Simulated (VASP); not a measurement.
# Relaxed cell of TiNi: a test of cutoff and mesh

Aim: test the relaxed volume of TiNi against cutoff and mesh. The starting structure is a computed structure from the Materials Project.

Program: VASP 6.6.1. Level of theory: Kohn-Sham DFT with plane waves and PAW; PBEsol. Results are calculated unless marked as measured.

## (1) Set-up

Symmetry: Pm-3m, No. 221, cubic system. Conventional cell: a = 2.988 Å, b = 2.988 Å, c = 2.988 Å, α = 90.00°, β = 90.00°, γ = 90.00°. Ni has 8 Ti at 2.59 Å nearest. Ti has 8 Ni at 2.59 Å nearest. Farther neighbours are not listed.

Structure file:

```cif
data_structure
_symmetry_space_group_name_H-M 'Pm-3m'
_symmetry_Int_Tables_number 221
_cell_length_a 2.9881
_cell_length_b 2.9881
_cell_length_c 2.9881
_cell_angle_alpha 90.000
_cell_angle_beta 90.000
_cell_angle_gamma 90.000
_cell_volume 26.68
loop_
_atom_site_label
_atom_site_type_symbol
_atom_site_symmetry_multiplicity
_atom_site_Wyckoff_symbol
_atom_site_fract_x
_atom_site_fract_y
_atom_site_fract_z
_atom_site_occupancy
Ni1 Ni 1 a 0.00000 0.00000 0.00000 1
Ti1 Ti 1 b 0.50000 0.50000 0.50000 1
```

## (2) Reference relaxation

Input file INCAR:

```
SYSTEM = TiNi
PREC = Accurate
ENCUT = 450
EDIFF = 1E-06
NELM = 100
ISMEAR = 1
SIGMA = 0.1
LREAL = .FALSE.
ALGO = Normal
GGA = PS
NBANDS = 18
ISPIN = 2
MAGMOM = 1 1
LMAXMIX = 4
LORBIT = 11
LWAVE = .FALSE.
LCHARG = .FALSE.
KPAR = 2
IBRION = 2
NSW = 50
ISIF = 3
EDIFFG = -0.01
```

Input file POSCAR:

```
TiNi
1.0
    2.9880661300      0.0000000000      0.0000000000
    0.0000000000      2.9880661300      0.0000000000
    0.0000000000      0.0000000000      2.9880661300
Ni Ti
1 1
Direct
    0.0000000000      0.0000000000      0.0000000000
    0.5000000000      0.5000000000      0.5000000000
```

Input file KPOINTS:

```
Automatic mesh
0
Gamma
10 10 10
0 0 0
```

PAW data sets: Ni and Ti_sv (PBE family, release 64).

Started as:

```
$ mpirun -np 2 vasp_std
```

Output:

```text
[banner, memory and clock lines left out]
running    2 mpi-ranks, on    1 nodes
 distrk:  each k-point on    1 cores,    2 groups
 distr:  one band on    1 cores,    1 groups

 POSCAR found type information on POSCAR NiTi
 POSCAR found :  2 types and       2 ions
|                                                                             |
|               ----> ADVICE to this user running VASP <----                  |
|                                                                             |
|     You enforced a specific xc type in the INCAR file but a different       |
|     [... a line on the potential file left out ...]
|     I HOPE YOU KNOW WHAT YOU ARE DOING!                                     |
|                                                                             |

 LDA part: xc-table for (Slater+PW92), standard interpolation
 POSCAR, INCAR and KPOINTS ok, starting setup
 FFT: planning ... GRIDC
 FFT: planning ... GRID_SOFT
 FFT: planning ... GRID
 WAVECAR not read
 entering main loop
       N       E                     dE             d eps       ncg     rms          rms(c)
DAV:   1     0.157716096639E+03    0.15772E+03   -0.10114E+04  4200   0.144E+03
DAV:   2    -0.389488379518E+01   -0.16161E+03   -0.15719E+03  4080   0.338E+02
DAV:   3    -0.171017713164E+02   -0.13207E+02   -0.13020E+02  6304   0.927E+01
DAV:   4    -0.175604005382E+02   -0.45863E+00   -0.45494E+00  4796   0.148E+01
DAV:   5    -0.175761943579E+02   -0.15794E-01   -0.15790E-01  4978   0.263E+00    0.153E+01
DAV:   6    -0.162477373650E+02    0.13285E+01   -0.16308E+01  4368   0.602E+01    0.983E+00
DAV:   7    -0.164693693170E+02   -0.22163E+00   -0.14040E+01  5032   0.472E+01    0.157E+01
DAV:   8    -0.152261020484E+02    0.12433E+01   -0.89891E+00  5086   0.308E+01    0.208E+00
DAV:   9    -0.152051556577E+02    0.20946E-01   -0.24638E-01  5824   0.614E+00    0.122E+00
DAV:  10    -0.152077564904E+02   -0.26008E-02   -0.26308E-02  4484   0.154E+00    0.858E-01
DAV:  11    -0.152053088731E+02    0.24476E-02   -0.75616E-03  5488   0.111E+00    0.314E-01
DAV:  12    -0.152051016072E+02    0.20727E-03   -0.78542E-04  5454   0.289E-01    0.185E-01
DAV:  13    -0.152049767366E+02    0.12487E-03   -0.71508E-04  5146   0.276E-01    0.384E-02
DAV:  14    -0.152049675390E+02    0.91977E-05   -0.46029E-05  4648   0.678E-02    0.190E-02
DAV:  15    -0.152049665919E+02    0.94710E-06   -0.13186E-06  3198   0.118E-02
   1 F= -.15204967E+02 E0= -.15204850E+02  d E =-.152050E+02  mag=    -0.0010
 curvature:   0.00 expect dE= 0.000E+00 dE for cont linesearch  0.000E+00
 trial: gam= 0.00000 g(F)=  0.000E+00 g(S)=  0.310E-01 ort = 0.000E+00 (trialstep = 0.100E+01)
 search vector abs. value=  0.310E-01
 bond charge predicted
       N       E                     dE             d eps       ncg     rms          rms(c)
DAV:   1    -0.160899435099E+02   -0.88498E+00   -0.13398E+01  4522   0.505E+01    0.905E+00
DAV:   2    -0.174183932212E+02   -0.13284E+01   -0.17287E+01  4290   0.601E+01    0.134E+01
DAV:   3    -0.151930156436E+02    0.22254E+01   -0.64980E+00  4888   0.393E+01    0.163E+00
DAV:   4    -0.151872864627E+02    0.57292E-02   -0.15998E-01  4650   0.304E+00    0.771E-01
DAV:   5    -0.151929439840E+02   -0.56575E-02   -0.30485E-02  5344   0.867E-01    0.503E-01
DAV:   6    -0.151991794661E+02   -0.62355E-02   -0.10831E-02  6164   0.732E-01    0.909E-02
DAV:   7    -0.151997475382E+02   -0.56807E-03   -0.20219E-03  5008   0.318E-01    0.504E-02
DAV:   8    -0.151997352592E+02    0.12279E-04   -0.14182E-04  4528   0.117E-01    0.293E-02
DAV:   9    -0.151997452242E+02   -0.99650E-05   -0.48079E-05  4080   0.608E-02    0.266E-02
DAV:  10    -0.151997432552E+02    0.19690E-05   -0.97888E-06  4586   0.396E-02    0.655E-03
DAV:  11    -0.151997431735E+02    0.81689E-07   -0.75142E-07  2632   0.883E-03
   2 F= -.15199743E+02 E0= -.15199660E+02  d E =0.522342E-02  mag=    -0.0000
 trial-energy change:    0.005223  1 .order    0.004107   -0.031046    0.039260
 step:   0.4184(harm=  0.4416)  dis= 0.00000  next Energy=   -15.211380 (dE=-0.641E-02)
 bond charge predicted
       N       E                     dE             d eps       ncg     rms          rms(c)
DAV:   1    -0.155154317070E+02   -0.31569E+00   -0.46283E+00  4552   0.309E+01    0.512E+00
DAV:   2    -0.160107982374E+02   -0.49537E+00   -0.54474E+00  4296   0.316E+01    0.110E+01
DAV:   3    -0.152367210682E+02    0.77408E+00   -0.52738E+00  5172   0.263E+01    0.178E+00
DAV:   4    -0.152138165996E+02    0.22904E-01   -0.74219E-02  5360   0.279E+00    0.941E-01
DAV:   5    -0.152096993242E+02    0.41173E-02   -0.16649E-02  6152   0.104E+00    0.451E-01
DAV:   6    -0.152109229356E+02   -0.12236E-02   -0.31519E-03  5644   0.395E-01    0.253E-01
DAV:   7    -0.152108645111E+02    0.58425E-04   -0.18593E-03  5768   0.435E-01    0.407E-02
DAV:   8    -0.152108747281E+02   -0.10217E-04   -0.99990E-05  5120   0.812E-02    0.104E-02
DAV:   9    -0.152108751589E+02   -0.43080E-06   -0.51931E-06  4778   0.223E-02
   3 F= -.15210875E+02 E0= -.15210759E+02  d E =-.590857E-02  mag=    -0.0000
 curvature:  -0.22 expect dE=-0.595E-05 dE for cont linesearch -0.595E-05
 trial: gam=-0.02862 g(F)=  0.109E-65 g(S)=  0.270E-04 ort = 0.916E-03 (trialstep = 0.884E+00)
 search vector abs. value=  0.236E-07
 reached required accuracy - stopping structural energy minimisation
```

It took 72 s on 2 MPI ranks of AMD EPYC 7R43, shared host; peak memory 0.28 GiB.

The logs omit lines about the potential files and the build; timing stands in the text.

Parts of OUTCAR (step 2):

```text
ion  position               nearest neighbor table
   1  0.000  0.000  0.000-   2 2.59   2 2.59   2 2.59   2 2.59   2 2.59   2 2.59   2 2.59   2 2.59

  LATTYP: Found a simple cubic cell.
 ALAT       =     2.9880661300

 Subroutine GETGRP returns: Found 48 space group operations
 (whereof 48 operations were pure point group operations)

The static configuration has the point symmetry O_h .

 Found     56 irreducible k-points:

   k-points           NKPTS =     56   k-points in BZ     NKDIM =     56   number of bands    NBANDS=     18

   dimension x,y,z NGX =    24 NGY =   24 NGZ =   24
   dimension x,y,z NGXF=    48 NGYF=   48 NGZF=   48

   ENCUT  =  450.0 eV  33.07 Ry    5.75 a.u.   5.17  5.17  5.17*2*pi/ulx,y,z

   NELECT =      22.0000    total number of electrons

 k-points in reciprocal lattice and weights: Automatic mesh
   0.00000000  0.00000000  0.00000000       0.001
   0.10000000  0.00000000  0.00000000       0.006
   0.20000000  0.00000000  0.00000000       0.006
   0.30000000  0.00000000  0.00000000       0.006
   0.40000000  0.00000000  0.00000000       0.006
   0.50000000  0.00000000  0.00000000       0.003
   0.10000000  0.10000000  0.00000000       0.012
   0.20000000  0.10000000  0.00000000       0.024
   0.30000000  0.10000000  0.00000000       0.024
[...]
0.50000000  0.50000000  0.40000000       0.006
   0.50000000  0.50000000  0.50000000       0.001

 average (electrostatic) potential at core
       1 -81.7349       2 -71.1704

 E-fermi :   9.7614

 spin component 1
 k-point     1 :       0.0000    0.0000    0.0000
  band No.  band energies     occupation
    ...
      6       5.7136      1.00000
      7       5.7136      1.00000
      8       7.6745      1.00000
      9       7.6745      1.00000
     10       7.6745      1.00000
     11      10.1728     -0.00000
     12      10.1728     -0.00000
     13      12.3942      0.00000
     14      12.3942      0.00000
     15      12.3942      0.00000
    ...

 k-point     2 :       0.1000    0.0000    0.0000
  band No.  band energies     occupation
    ...
      6       5.7945      1.00000
      7       5.7969      1.00000
      8       7.6609      1.00000
      9       7.6609      1.00000
     10       7.7023      1.00000
     11      10.0879     -0.00002
     12      10.2056     -0.00000
     13      12.1310      0.00000
     14      12.1310      0.00000
     15      12.3606      0.00000
    ...

 k-point     3 :       0.2000    0.0000    0.0000
  band No.  band energies     occupation
    ...
      6       6.0037      1.00000
      7       6.0252      1.00000
      8       7.6283      1.00000
      9       7.6283      1.00000
     10       7.7770      1.00000
     11       9.8448      0.00179
     12      10.2372     -0.00000
     13      11.5452     -0.00000
     14      11.5452     -0.00000
     15      12.2705      0.00000
    ...

 k-point     4 :       0.3000    0.0000    0.0000
  band No.  band energies     occupation
    ...
      7       6.3648      1.00000
      8       7.5949      1.00000
      9       7.5949      1.00000
     10       7.8737      1.00000
     11       9.4869      1.00036
     12      10.0410     -0.00028
     13      10.9457     -0.00000
     14      10.9457     -0.00000
     15      12.1546      0.00000
     16      14.4314      0.00000
    ...

 k-point     5 :       0.4000    0.0000    0.0000
  band No.  band energies     occupation
    ...
      8       7.5746      1.00000
      9       7.5746      1.00000
     10       7.9562      1.00000
     11       9.1172      1.00000
     12       9.4743      1.00019
     13      10.5207     -0.00000
     14      10.5207     -0.00000
     15      12.0567      0.00000
     16      13.7682      0.00000
     17      23.6254      0.00000
    ...

 k-point     6 :       0.5000    0.0000    0.0000
  band No.  band energies     occupation
    ...
      8       7.5688      1.00000
      9       7.5688      1.00000
     10       7.9887      1.00000
     11       8.9408      1.00000
     12       9.1168      1.00000
     13      10.3681     -0.00000
     14      10.3681     -0.00000
     15      12.0181      0.00000
     16      13.6408      0.00000
     17      23.7669      0.00000
    ...

  Total       -0.0193151     -0.0193151     -0.0193151     -0.0000000      0.0000000     -0.0000000
  in kB       -1.1832537     -1.1832537     -1.1832537     -0.0000000      0.0000000     -0.0000000
  external PRESSURE =      -1.1832537 kB  Pullay stress =       0.0000000 kB

  energy-cutoff  :      450.00
  volume of cell :       26.15
      direct lattice vectors                 reciprocal lattice vectors
     2.968313525 -0.000000000 -0.000000000     0.336891636  0.000000000  0.000000000
    -0.000000000  2.968313525 -0.000000000     0.000000000  0.336891636  0.000000000
    -0.000000000 -0.000000000  2.968313525     0.000000000  0.000000000  0.336891636

 POSITION                                       TOTAL-FORCE (eV/Angst)
 -----------------------------------------------------------------------------------
      0.00000      0.00000      0.00000         0.000000      0.000000      0.000000
      1.48416      1.48416      1.48416        -0.000000     -0.000000      0.000000
 -----------------------------------------------------------------------------------
    total drift:                                0.000000      0.000000     -0.000000

  FREE ENERGIE OF THE ION-ELECTRON SYSTEM (eV)
  ---------------------------------------------------
  free  energy   TOTEN  =       -15.2108751589 eV

  energy  without entropy=      -15.2105278237  energy(sigma->0) =      -15.21075938

 reached required accuracy - stopping structural energy minimisation

 total charge
# of ion       s       p       d       tot
------------------------------------------
    1        0.594   0.498   8.325   9.417
    2        2.246   6.176   1.867  10.289
--------------------------------------------------
tot          2.840   6.673  10.192  19.705

 magnetization (x)
# of ion       s       p       d       tot
------------------------------------------
    1        0.000   0.000  -0.000  -0.000
    2        0.000  -0.000  -0.000  -0.000
--------------------------------------------------
tot          0.000  -0.000  -0.000  -0.000

[... 4 further parts left out ...]
```

CONTCAR:

```
TiNi
   1.00000000000000
     2.9683135250858079   -0.0000000000000000   -0.0000000000000000
    -0.0000000000000000    2.9683135250858079   -0.0000000000000000
    -0.0000000000000000   -0.0000000000000000    2.9683135250858079
  Ni              Ti
     1     1
Direct
     0.0000000000000000    0.0000000000000000    0.0000000000000000
     0.5000000000000000    0.5000000000000000    0.5000000000000000
```

The moments of the start collapse, so the state is non-magnetic; other starts or orders were not tried. The PAW data sets were made with PBE, which is usual practice but a small mismatch for other functionals. The run keeps the 48 symmetry operations of its start, so it cannot find a distortion of lower symmetry.

The reference relaxation ends at 13.077 Å³ an atom.

## (3) Relaxation with a cutoff of 270 eV

Against step 2 the input has ENCUT = 270.

Changes to INCAR since step 2:

```diff
@@ -2,3 +2,3 @@
 PREC = Accurate
-ENCUT = 450
+ENCUT = 270
 EDIFF = 1E-06
```

POSCAR is that of step 2.

KPOINTS is that of step 2.

Started as:

```
$ mpirun -np 2 vasp_std
```

Output:

```text
[banner, memory and clock lines left out]
running    2 mpi-ranks, on    1 nodes
[...]
[... a notice as in an earlier step ...]

 LDA part: xc-table for (Slater+PW92), standard interpolation
 POSCAR, INCAR and KPOINTS ok, starting setup
[...]
entering main loop
       N       E                     dE             d eps       ncg     rms          rms(c)
DAV:   1     0.123090142474E+03    0.12309E+03   -0.75435E+03  4314   0.102E+03
DAV:   2    -0.655947867419E+01   -0.12965E+03   -0.12595E+03  4152   0.278E+02
DAV:   3    -0.172442012384E+02   -0.10685E+02   -0.10558E+02  6332   0.747E+01
DAV:   4    -0.175584932062E+02   -0.31429E+00   -0.31274E+00  4682   0.109E+01
[...]
DAV:  13    -0.151917011768E+02    0.10041E-03   -0.51366E-04  5458   0.211E-01    0.228E-02
DAV:  14    -0.151916994185E+02    0.17583E-05   -0.26368E-05  4282   0.504E-02    0.145E-02
DAV:  15    -0.151916989880E+02    0.43051E-06   -0.53939E-07  2544   0.748E-03
   1 F= -.15191699E+02 E0= -.15191606E+02  d E =-.151917E+02  mag=    -0.0005
[... from here on, the cycles between the ionic steps are left out ...]
   2 F= -.15175931E+02 E0= -.15175938E+02  d E =0.157680E-01  mag=    -0.0000
   3 F= -.15204563E+02 E0= -.15204486E+02  d E =-.128644E-01  mag=    -0.0000
   4 F= -.15204557E+02 E0= -.15204479E+02  d E =-.128583E-01  mag=    -0.0000
   5 F= -.15204556E+02 E0= -.15204476E+02  d E =0.124534E-05  mag=    -0.0000
   6 F= -.15204564E+02 E0= -.15204486E+02  d E =-.631912E-05  mag=    -0.0000
   7 F= -.15204561E+02 E0= -.15204484E+02  d E =-.369247E-05  mag=    -0.0000
[...]
reached required accuracy - stopping structural energy minimisation
```

Wall time 39 s (2 MPI ranks); peak memory 0.2 GiB.

From OUTCAR (step 3):

```text
  Total       -0.0131884     -0.0131884     -0.0131884     -0.0000000     -0.0000000      0.0000000
  in kB       -0.8148797     -0.8148797     -0.8148797     -0.0000000     -0.0000000      0.0000000
  external PRESSURE =      -0.8148797 kB  Pullay stress =       0.0000000 kB

 POSITION                                       TOTAL-FORCE (eV/Angst)
 -----------------------------------------------------------------------------------
      0.00000      0.00000      0.00000        -0.000000     -0.000000      0.000000
      1.47992      1.47992      1.47992         0.000000      0.000000      0.000000
 -----------------------------------------------------------------------------------
    total drift:                                0.000000      0.000000      0.000000

  FREE ENERGIE OF THE ION-ELECTRON SYSTEM (eV)
  ---------------------------------------------------
  free  energy   TOTEN  =       -15.2045609397 eV

  energy  without entropy=      -15.2043287127  energy(sigma->0) =      -15.20448353

 magnetization (x)
# of ion       s       p       d       tot
------------------------------------------
    1       -0.000   0.000  -0.000  -0.000
    2       -0.000   0.000   0.000   0.000
--------------------------------------------------
tot         -0.000   0.000   0.000  -0.000

[... 2 parts as in an earlier step ...]

[... 2 further parts left out ...]
[key lines of the parts left out:]
E-fermi :   9.8868
```

With a cutoff of 270 eV the cell ends at 12.965 Å³ an atom, -0.85 % from the reference.

## (4) Relaxation with a 5×5×5 mesh

Against step 2 the input has a 5×5×5 mesh.

Changes to INCAR since step 3:

```diff
@@ -2,3 +2,3 @@
 PREC = Accurate
-ENCUT = 270
+ENCUT = 450
 EDIFF = 1E-06
```

POSCAR is that of step 3.

Input file KPOINTS:

```
Automatic mesh
0
Gamma
5 5 5
0 0 0
```

Started as:

```
$ mpirun -np 2 vasp_std
```

Output:

```text
[... set-up lines as in an earlier step ...]
 entering main loop
       N       E                     dE             d eps       ncg     rms          rms(c)
DAV:   1     0.151013215475E+03    0.15101E+03   -0.10264E+04   760   0.145E+03
DAV:   2    -0.390822460450E+01   -0.15492E+03   -0.15093E+03   730   0.335E+02
DAV:   3    -0.169540615695E+02   -0.13046E+02   -0.12824E+02  1102   0.918E+01
DAV:   4    -0.175281760870E+02   -0.57411E+00   -0.57015E+00   856   0.156E+01
[...]
DAV:  15    -0.151778075023E+02    0.35737E-05   -0.70592E-06   840   0.224E-02    0.161E-02
DAV:  16    -0.151778058977E+02    0.16046E-05   -0.19131E-06   396   0.146E-02    0.792E-03
DAV:  17    -0.151778054558E+02    0.44196E-06   -0.13400E-06   482   0.111E-02
   1 F= -.15177805E+02 E0= -.15178581E+02  d E =-.151778E+02  mag=    -0.0000
[...]
N       E                     dE             d eps       ncg     rms          rms(c)
DAV:   1    -0.155913546040E+02   -0.41355E+00   -0.63041E+00   764   0.351E+01    0.616E+00
[...]
2 F= -.15176751E+02 E0= -.15177660E+02  d E =0.105444E-02  mag=     0.0000
 trial-energy change:    0.001054  1 .order    0.001223   -0.014622    0.017068
 step:   0.4694(harm=  0.4614)  dis= 0.00000  next Energy=   -15.181254 (dE=-0.345E-02)
[...]
N       E                     dE             d eps       ncg     rms          rms(c)
DAV:   1    -0.152961918711E+02   -0.11944E+00   -0.17922E+00   764   0.193E+01    0.313E+00
DAV:   2    -0.155176798887E+02   -0.22149E+00   -0.20325E+00   776   0.200E+01    0.734E+00
DAV:   3    -0.151903571096E+02    0.32732E+00   -0.16742E+00   948   0.163E+01    0.107E+00
DAV:   4    -0.151823623064E+02    0.79948E-02   -0.24550E-02   916   0.149E+00    0.584E-01
DAV:   5    -0.151808730254E+02    0.14893E-02   -0.60129E-03   988   0.592E-01    0.304E-01
DAV:   6    -0.151812415631E+02   -0.36854E-03   -0.18579E-03  1100   0.325E-01    0.136E-01
DAV:   7    -0.151812065380E+02    0.35025E-04   -0.49012E-04   980   0.230E-01    0.212E-02
DAV:   8    -0.151812058290E+02    0.70901E-06   -0.26961E-05   996   0.434E-02    0.886E-03
DAV:   9    -0.151812056879E+02    0.14108E-06   -0.20718E-06   652   0.156E-02
   3 F= -.15181206E+02 E0= -.15182021E+02  d E =-.340023E-02  mag=     0.0000
[...]
reached required accuracy - stopping structural energy minimisation
```

It took 17 s on 2 MPI ranks; peak memory 0.23 GiB.

From OUTCAR (step 4):

```text
  Total        0.0009700      0.0009700      0.0009700     -0.0000000     -0.0000000     -0.0000000
  in kB        0.0591528      0.0591528      0.0591528     -0.0000000     -0.0000000     -0.0000000
  external PRESSURE =       0.0591528 kB  Pullay stress =       0.0000000 kB

 POSITION                                       TOTAL-FORCE (eV/Angst)
 -----------------------------------------------------------------------------------
      0.00000      0.00000      0.00000        -0.000000      0.000000      0.000000
      1.48643      1.48643      1.48643         0.000000     -0.000000      0.000000
 -----------------------------------------------------------------------------------
    total drift:                                0.000000      0.000000     -0.000000

  FREE ENERGIE OF THE ION-ELECTRON SYSTEM (eV)
  ---------------------------------------------------
  free  energy   TOTEN  =       -15.1812056879 eV

  energy  without entropy=      -15.1836503756  energy(sigma->0) =      -15.18202058

 magnetization (x)
# of ion       s       p       d       tot
------------------------------------------
    1        0.000   0.000   0.000   0.000
    2        0.000   0.000   0.000   0.000
--------------------------------------------------
tot          0.000   0.000   0.000   0.000

[... 1 part as in an earlier step ...]

[... 3 further parts left out ...]
[key lines of the parts left out:]
E-fermi :   9.6140
```

With a 5×5×5 mesh the cell ends at 13.137 Å³ an atom, +0.46 % from the reference.

[end of part 1 of 2]

[Lines on the potential files, build, host, timing and source positions are cut from VASP's logs without a mark.]

[Logs are printed without paths, hosts, clocks, repeated set-up lines and the standing remarks that a program may print on its own settings, such as how far it seeks lower states.]

[Hosts, paths, dates, database ids (printed as entryN), source tags and the programs' standing remarks are cut or masked in the printed files.]
